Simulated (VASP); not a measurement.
# Tc2N (P6_3/mmc) in VASP: a series of runs, part 2 of 2

VASP 6.6.1. Earlier steps stand in the parts before.

### 3 Single point, r2SCAN

The input, POSCAR:

```
Tc2N
1.0
    2.8247000300      0.0000000000      0.0000000000
   -1.4123500100      2.4462619800      0.0000000000
    0.0000000000      0.0000000000      9.6807907100
Tc N
4 2
Direct
    0.3333333300      0.6666666700      0.3924528500
    0.6666666700      0.3333333300      0.6075471500
    0.6666666700      0.3333333300      0.8924528500
    0.3333333300      0.6666666700      0.1075471500
    0.3333333300      0.6666666700      0.7500000000
    0.6666666700      0.3333333300      0.2500000000
```

The input, INCAR.step1:

```
PREC = Accurate
ENCUT = 520
ISMEAR = -1
SIGMA = 0.1
LREAL = False
LASPH = True
NELM = 100
NBANDS = 40
GGA = PE
ALGO = Normal
EDIFF = 1E-4
LWAVE = True
LCHARG = False
```

The input, INCAR.step2:

```
PREC = Accurate
ENCUT = 520
EDIFF = 1E-6
ISMEAR = -1
SIGMA = 0.1
LREAL = False
LASPH = True
NELM = 100
ALGO = Normal
ISIF = 2
LWAVE = False
LCHARG = True
METAGGA = R2SCAN
LMIXTAU = True
LELF = True
LVHAR = True
NBANDS = 40
ISTART = 1
```

The input, KPOINTS:

```
Automatic mesh
0
Gamma
  9 9 3
```

Potentials or basis: VASP PAW PBE potentials, release 64 (Tc_pv, N).

Launch:

```
cat potpaw_PBE.64/Tc_pv/POTCAR potpaw_PBE.64/N/POTCAR > POTCAR
cp INCAR.step1 INCAR
mpirun -np 1 vasp_std > vasp.out
cp INCAR.step2 INCAR
mpirun -np 1 vasp_std > vasp.out
```

OUTCAR:

```text
PREC = Accurate
   ENCUT = 520
   EDIFF = 1E-6
   ISMEAR = -1
   LREAL = False
   LASPH = True
   NELM = 100
   ISIF = 2
   METAGGA = R2SCAN
   ISTART = 1

 ion  position               nearest neighbor table
   1  0.333  0.667  0.392-   6 2.14   6 2.14   6 2.14   2 2.64   2 2.64   2 2.64   4 2.76
   2  0.667  0.333  0.608-   5 2.14   5 2.14   5 2.14   1 2.64   1 2.64   1 2.64   3 2.76
   3  0.667  0.333  0.892-   5 2.14   5 2.14   5 2.14   4 2.64   4 2.64   4 2.64   2 2.76
   4  0.333  0.667  0.108-   6 2.14   6 2.14   6 2.14   3 2.64   3 2.64   3 2.64   1 2.76
   5  0.333  0.667  0.750-   2 2.14   3 2.14   2 2.14   3 2.14   2 2.14   3 2.14
   6  0.667  0.333  0.250-   1 2.14   4 2.14   1 2.14   4 2.14   1 2.14   4 2.14

  LATTYP: Found a hexagonal cell.
 ALAT       =     2.8247000300
 C/A-ratio  =     3.4271924832

  Lattice vectors:

 A1 = (   2.8247000300,   0.0000000000,   0.0000000000)
 A2 = (  -1.4123500100,   2.4462619800,   0.0000000000)
 A3 = (   0.0000000000,   0.0000000000,   9.6807907100)

Analysis of symmetry for initial positions (statically):
=====================================================================
 Subroutine PRICEL returns:
 Original cell was already a primitive cell.

 Routine SETGRP: Setting up the symmetry group for a
 hexagonal supercell.

 Subroutine GETGRP returns: Found 24 space group operations
 (whereof 12 operations were pure point group operations)
 out of a pool of 24 trial point group operations.

The static configuration has the point symmetry D_3d.
 The point group associated with its full space group is D_6h.

Analysis of symmetry for dynamics (positions and initial velocities):
=====================================================================
 Subroutine PRICEL returns:
 Original cell was already a primitive cell.

 Routine SETGRP: Setting up the symmetry group for a
 hexagonal supercell.

[... 131 lines left out ...]
     AMIX     =   0.40;   BMIX     =  1.00
     AMIX_MAG =   1.60;   BMIX_MAG =  1.00
  volume/ion in A,a.u.               =      11.15        75.24
  Fermi-wavevector in a.u.,A,eV,Ry     =   1.596161  3.016307 34.663968  2.547730
  Thomas-Fermi vector in A             =   2.693967
   LORBIT       =      0    0 simple, 1 ext, 2 COOP (PROOUT), +10 PAW based schemes
   METAGGA = R2SCAN    functional components
   LHFCALC =     F    Hartree Fock is set to
   AEXX    =    0.0000 exact exchange contribution
   IVDW    =     0    specifies the selected vdW correction
   LEPSILON=     F    determine dielectric tensor
   LRPA    =     F    only Hartree local field effects (RPA)
 non-spin polarized calculation
  energy-cutoff  :      520.00
  volume of cell :       66.89
 maximum number of plane-waves:      1813
 NGX is ok and might be reduce to    24
   NGX = 11   NGY = 11   NGZ = 35

 number of electron      61.9999996 magnetization

 Free energy of the ion-electron system (eV)
  ---------------------------------------------------
  ext. energy  EPLUGINS =         0.00000000
  ---------------------------------------------------
  free energy    TOTEN  =      -123.56001982 eV

  energy without entropy =     -123.46732075  energy(sigma->0) =     -123.51367029

 E-fermi :  13.3938     XC(G=0): -15.1061

 val. band max:       13.3807858190   @ k =   0.4444  -0.0000   0.0000
 cond. band min:      13.4319905836   @ k =   0.2222   0.1111   0.0000
 fundamental gap:      0.0512047646
 Fermi energy:        13.3937635730

 k-point     1 :       0.0000    0.0000    0.0000
  band No.  band energies     occupation
      1     -28.5943      2.00000
      2     -28.2137      2.00000
      3     -27.8090      2.00000
      4     -27.4997      2.00000
      5     -27.4997      2.00000
      6     -27.4650      2.00000
[... 1021 lines left out ...]
     39      17.3718      0.00000
     40      17.3719      0.00000

------------------------ aborting loop because EDIFF is reached ----------------------------------------

  FORCE on cell =-STRESS in cart. coord.  units (eV):
  Direction    XX          YY          ZZ          XY          YZ          ZX
  --------------------------------------------------------------------------------------
  -------------------------------------------------------------------------------------
  Total       -0.0956689     -0.0956689      0.1964596     -0.0000000      0.0000000      0.0000000
  in kB       -2.2913697     -2.2913697      4.7054131     -0.0000000      0.0000000      0.0000000
  external PRESSURE =       0.0408912 kB  Pullay stress =       0.0000000 kB

 VOLUME and BASIS-vectors are now :
 -----------------------------------------------------------------------------
  energy-cutoff  :      520.00
  volume of cell :       66.89
      direct lattice vectors                 reciprocal lattice vectors
     2.824700030  0.000000000  0.000000000     0.354019892  0.204393480  0.000000000
    -1.412350010  2.446261980  0.000000000     0.000000000  0.408786961  0.000000000
     0.000000000  0.000000000  9.680790710     0.000000000  0.000000000  0.103297347

 POSITION                                       TOTAL-FORCE (eV/Angst)
 -----------------------------------------------------------------------------------
     -0.00000      1.63084      3.79925         0.000000      0.000000     -0.001653
      1.41235      0.81542      5.88154        -0.000000     -0.000000      0.001653
      1.41235      0.81542      8.63965        -0.000000     -0.000000     -0.001653
     -0.00000      1.63084      1.04114        -0.000000      0.000000      0.001653
     -0.00000      1.63084      7.26059        -0.000000      0.000000      0.000000
      1.41235      0.81542      2.42020         0.000000     -0.000000      0.000000
 -----------------------------------------------------------------------------------
    total drift:                               -0.000012      0.000007     -0.000001

  FREE ENERGIE OF THE ION-ELECTRON SYSTEM (eV)
  ---------------------------------------------------
  free  energy   TOTEN  =      -123.5600198222 eV

  energy  without entropy=     -123.4673207530  energy(sigma->0) =     -123.51367029
```

OSZICAR.step1:

```text
N       E                     dE             d eps       ncg     rms          rms(c)
DAV:   1     0.831494617808E+03    0.83149E+03   -0.37151E+04  1928   0.164E+03
DAV:   2    -0.249205542966E+02   -0.85642E+03   -0.82586E+03  2144   0.498E+02
DAV:   3    -0.646634719578E+02   -0.39743E+02   -0.39054E+02  2344   0.119E+02
DAV:   4    -0.655961662531E+02   -0.93269E+00   -0.92095E+00  2208   0.167E+01
DAV:   5    -0.656083506045E+02   -0.12184E-01   -0.12176E-01  2256   0.179E+00    0.421E+01
DAV:   6    -0.600469828201E+02    0.55614E+01   -0.34924E+01  2376   0.351E+01    0.117E+01
DAV:   7    -0.592547747505E+02    0.79221E+00   -0.73174E+00  2240   0.165E+01    0.953E+00
DAV:   8    -0.589703993673E+02    0.28438E+00   -0.13787E+00  2232   0.789E+00    0.109E+00
DAV:   9    -0.589682367469E+02    0.21626E-02   -0.13751E-01  2200   0.170E+00    0.693E-01
DAV:  10    -0.589666674568E+02    0.15693E-02   -0.14279E-02  2216   0.772E-01    0.167E-01
DAV:  11    -0.589663142868E+02    0.35317E-03   -0.12581E-03  1944   0.217E-01    0.450E-02
DAV:  12    -0.589663308930E+02   -0.16606E-04   -0.13218E-04  1464   0.618E-02
   1 F= -.58966331E+02 E0= -.58917510E+02  d E =-.976416E-01
```

Wall time 2.2 min (1 thread of Intel Xeon 6975P-C (Granite Rapids), shared host); peak memory 0.22 GiB.

What came out:

* Free energy: -123.5600 eV
* Pressure: 0.0 GPa
* Band gap on the k mesh: zero (bands 31 and 32 overlap by 2.69 eV)

Levels at points of the mesh, in eV from the Fermi level:
```
           k point  band 26  band 27  band 28  band 29  band 30  band 31  band 32  band 33  band 34  band 35
(0.00, 0.00, 0.00)    -2.78    -2.78    -2.54    -2.54    -2.12    -1.51    -0.69    -0.69    -0.33    -0.33
```

Caveat: the PAW data sets were made with another functional, which shifts forces and pressure a little.
